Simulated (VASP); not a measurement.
# Li8Nb7SiO23 (a cell with a defect) in VASP: a series of runs, part 2 of 2

VASP 6.6.1.

## Step 3: Single point, PBE

Input file INCAR:

```
PREC = Accurate
ENCUT = 650
EDIFF = 1E-6
ISMEAR = 0
SIGMA = 0.01
LREAL = Auto
LASPH = True
NELM = 120
ALGO = Normal
ISIF = 2
LWAVE = False
LCHARG = True
GGA = PE
LELF = True
LVHAR = True
NBANDS = 154
NELECT = 258.0
GGA_COMPAT = False
```

Input file KPOINTS:

```
Automatic mesh
0
Gamma
  1 1 1
  0.25 0.25 0.25
```

Input file POSCAR:

```
Li8Nb7SiO23
1.0
    2.5949501352      1.4981951591      4.6722232478
   -5.1899002704      2.9963903182      9.3444464955
    0.0000000000     -5.9927806363      9.3444464955
Li Nb O Si
8 7 23 1
Direct
    0.7111430576      0.3645841769      0.3559858563
    0.2157878467      0.1240293631      0.1024223105
    0.7154155184      0.3360585796      0.8587895116
    0.2104978240      0.1097081108      0.6164392182
    0.7062603648      0.8516211187      0.3715636382
    0.2134609783      0.6097638935      0.1160923211
    0.7505861034      0.8406664832      0.8514449943
    0.2051756993      0.5999911152      0.6148933993
    0.9886912836      0.4890216980      0.5107703472
    0.5025253636      0.2514899978      0.2471492482
    0.9985111809      0.5001986036      1.0029710290
    0.9899951271      1.0101372612      0.5000980242
    0.4963979978      0.7498139062      0.2535401855
    0.9905783908      0.9959777450      1.0078017963
    0.4983946738      0.7500045774      0.7536742705
    0.2742785547      0.3199274556      0.4435823489
    0.6340263020      0.4464195828      0.1434608502
    0.8865929817      0.1408854585      0.3187564338
    0.3946518281      0.0709181962      0.3862971190
    0.7926112993      0.1936798808      0.0694123839
    0.1377625409      0.3923121795      0.1997301898
    0.2781471594      0.3221548348      0.9657209005
    0.6353787583      0.4231867150      0.6431273751
    0.9825142420      0.1351060086      0.8161073857
    0.7706139322      0.2045405250      0.5582115014
    0.1582026491      0.3975201709      0.6757617100
    0.2722486412      0.8290024652      0.4399027057
    0.6230015400      0.9562229574      0.1272808891
    0.8715539810      0.6421898241      0.3279070667
    0.3752464457      0.5773405676      0.3809788396
    0.7809332067      0.6989194731      0.0715443549
    0.1455450086      0.8969681293      0.1874203273
    0.2958208163      0.8180199980      0.9482716085
    0.6454315614      0.9442831595      0.6419910486
    0.8951620215      0.6395495710      0.8175175460
    0.3832127342      0.5749447227      0.8924724729
    0.7644543893      0.6911057316      0.5763068097
    0.1409895094      0.8941874105      0.6956253720
    0.4972893760      0.2625747935      0.7151005863
```

Potentials or basis: VASP PAW PBE potentials, release 64 (Li_sv, Nb_sv, O, Si).

On the command line:

```bash
$ cat potpaw_PBE.64/Li_sv/POTCAR potpaw_PBE.64/Nb_sv/POTCAR potpaw_PBE.64/O/POTCAR potpaw_PBE.64/Si/POTCAR > POTCAR
$ mpirun -np 1 vasp_std > vasp.out
```

OUTCAR:

```text
PREC = Accurate
   ENCUT = 650
   EDIFF = 1E-6
   ISMEAR = 0
   LREAL = Auto
   LASPH = True
   NELM = 120
   ISIF = 2
   GGA = PE
   NELECT = 258.0

 ion  position               nearest neighbor table
   1  0.711  0.365  0.356-  25 2.00  21 2.08  30 2.08  17 2.20
   2  0.216  0.124  0.102-  22 1.94  28 2.01  18 2.08  20 2.20
   3  0.715  0.336  0.859-  24 2.02  22 2.07  20 2.09  23 2.23
   4  0.210  0.110  0.616-  24 1.93  16 2.09  34 2.12  38 2.22
   5  0.706  0.852  0.372-  37 2.02  19 2.08  29 2.20  27 2.20  32 2.23
   6  0.213  0.610  0.116-  17 2.06  33 2.10  29 2.10  21 2.25  31 2.26
[... 429 lines left out ...]
  Total        7.6339804      7.9024229      9.4631085      0.8109808     -2.2513637      0.2022770
  in kB       28.0562348     29.0428087     34.7786058      2.9804987     -8.2741618      0.7434038
  external PRESSURE =      30.6258831 kB  Pullay stress =       0.0000000 kB

 VOLUME and BASIS-vectors are now :
 -----------------------------------------------------------------------------
  energy-cutoff  :      650.00
  volume of cell :      435.95
      direct lattice vectors                 reciprocal lattice vectors
     2.594950135  1.498195159  4.672223248     0.192681930  0.111244964  0.071343623
    -5.189900270  2.996390318  9.344446495    -0.096340965  0.055622482  0.035671811
     0.000000000 -5.992780636  9.344446495    -0.000000000 -0.111244964  0.035671811

 POSITION                                       TOTAL-FORCE (eV/Angst)
 -----------------------------------------------------------------------------------
     -0.04677      0.02452     10.05595        -0.001622      0.002181     -0.003151
     -0.08374      0.08114      3.12427         0.002855     -0.010557     -0.004981
      0.11236     -3.06774     14.50778        -0.002664      0.000076     -0.004589
     -0.02314     -3.05009      7.76894        -0.001260      0.004067     -0.004824
     -2.58712      1.38321     14.72979        -0.001366      0.001520     -0.001590
     -2.61069      1.45118      7.78006         0.000156     -0.001758      0.000186
[... 31 lines left out ...]
     -4.27488     -1.27817     15.51465         0.004853      0.004332     -0.009917
     -0.07230     -2.75363     11.45928         0.004337     -0.041004      0.036748
 -----------------------------------------------------------------------------------
    total drift:                               -0.004954     -0.005477     -0.010023

  FREE ENERGIE OF THE ION-ELECTRON SYSTEM (eV)
  ---------------------------------------------------
  free  energy   TOTEN  =      -298.1861011522 eV

  energy  without entropy=     -298.1861011522  energy(sigma->0) =     -298.18610115
```

OSZICAR:

```text
N       E                     dE             d eps       ncg     rms          rms(c)
DAV:   1     0.354652999080E+04    0.35465E+04   -0.15180E+05   308   0.206E+03
DAV:   2     0.770062144896E+02   -0.34695E+04   -0.33320E+04   364   0.691E+02
DAV:   3    -0.333804115094E+03   -0.41081E+03   -0.40711E+03   472   0.215E+02
DAV:   4    -0.362364721980E+03   -0.28561E+02   -0.28496E+02   552   0.522E+01
DAV:   5    -0.365422309589E+03   -0.30576E+01   -0.30557E+01   528   0.112E+01    0.527E+01
DAV:   6    -0.298362959047E+03    0.67059E+02   -0.36914E+02   424   0.595E+01    0.196E+01
DAV:   7    -0.297961759306E+03    0.40120E+00   -0.36833E+01   480   0.204E+01    0.100E+01
DAV:   8    -0.298163401314E+03   -0.20164E+00   -0.41921E+00   528   0.676E+00    0.446E+00
DAV:   9    -0.298173830935E+03   -0.10430E-01   -0.91271E-01   432   0.352E+00    0.171E+00
DAV:  10    -0.298180434949E+03   -0.66040E-02   -0.13721E-01   424   0.161E+00    0.404E-01
DAV:  11    -0.298184914446E+03   -0.44795E-02   -0.23722E-02   424   0.514E-01    0.224E-01
DAV:  12    -0.298185699224E+03   -0.78478E-03   -0.43037E-03   504   0.220E-01    0.104E-01
DAV:  13    -0.298185989941E+03   -0.29072E-03   -0.54515E-04   400   0.850E-02    0.407E-02
DAV:  14    -0.298186090493E+03   -0.10055E-03   -0.19443E-04   440   0.497E-02    0.247E-02
DAV:  15    -0.298186096668E+03   -0.61751E-05   -0.40155E-05   512   0.216E-02    0.140E-02
DAV:  16    -0.298186100800E+03   -0.41326E-05   -0.82915E-06   304   0.101E-02    0.513E-03
DAV:  17    -0.298186101152E+03   -0.35186E-06   -0.10932E-06   200   0.536E-03
   1 F= -.29818610E+03 E0= -.29818610E+03  d E =-.222813E-27
```

Wall time 11 min (1 thread of Intel Xeon 8259CL, shared host); peak memory 0.9 GiB.

Results:

| Quantity | Value |
| --- | --- |
| Free energy | -298.1861 eV |
| Largest force | 0.064 eV/Å |

Forces in eV/Å, atoms in the order of the input:
```
Li  -0.002  0.002 -0.003
Li   0.003 -0.011 -0.005
Li  -0.003  0.000 -0.005
Li  -0.001  0.004 -0.005
Li  -0.001  0.002 -0.002
Li   0.000 -0.002  0.000
Li   0.004 -0.002 -0.005
Li   0.001  0.003 -0.003
Nb   0.016 -0.027  0.037
Nb   0.018 -0.004  0.034
Nb  -0.046  0.003  0.045
Nb   0.005  0.002  0.020
Nb   0.008 -0.001  0.025
Nb   0.021 -0.045  0.041
Nb   0.002  0.025  0.023
O   -0.011  0.009 -0.010
O    0.010  0.004 -0.010
O   -0.007 -0.009 -0.005
O   -0.013  0.005 -0.006
O   -0.003 -0.011 -0.013
O   -0.002  0.013 -0.014
O    0.038  0.003 -0.019
O    0.005  0.020  0.013
O   -0.013  0.029 -0.011
O    0.040  0.022 -0.030
O   -0.038  0.023 -0.036
O   -0.011  0.007  0.001
O    0.010 -0.004 -0.004
O   -0.018  0.004 -0.014
O   -0.010 -0.001 -0.011
O    0.004 -0.003 -0.009
O    0.003  0.014 -0.013
O   -0.011  0.006 -0.004
O    0.008 -0.002 -0.007
O   -0.003 -0.016 -0.003
O   -0.010 -0.012 -0.016
O   -0.002 -0.014 -0.005
O    0.005  0.004 -0.010
Si   0.004 -0.041  0.037
```

Caveat: the k points lie up to 1.14 Å⁻¹ apart; the cell carries a net charge on a neutralising background, which shifts energy and pressure; the cell is charged against a uniform background, so pressure and absolute levels hang on convention.
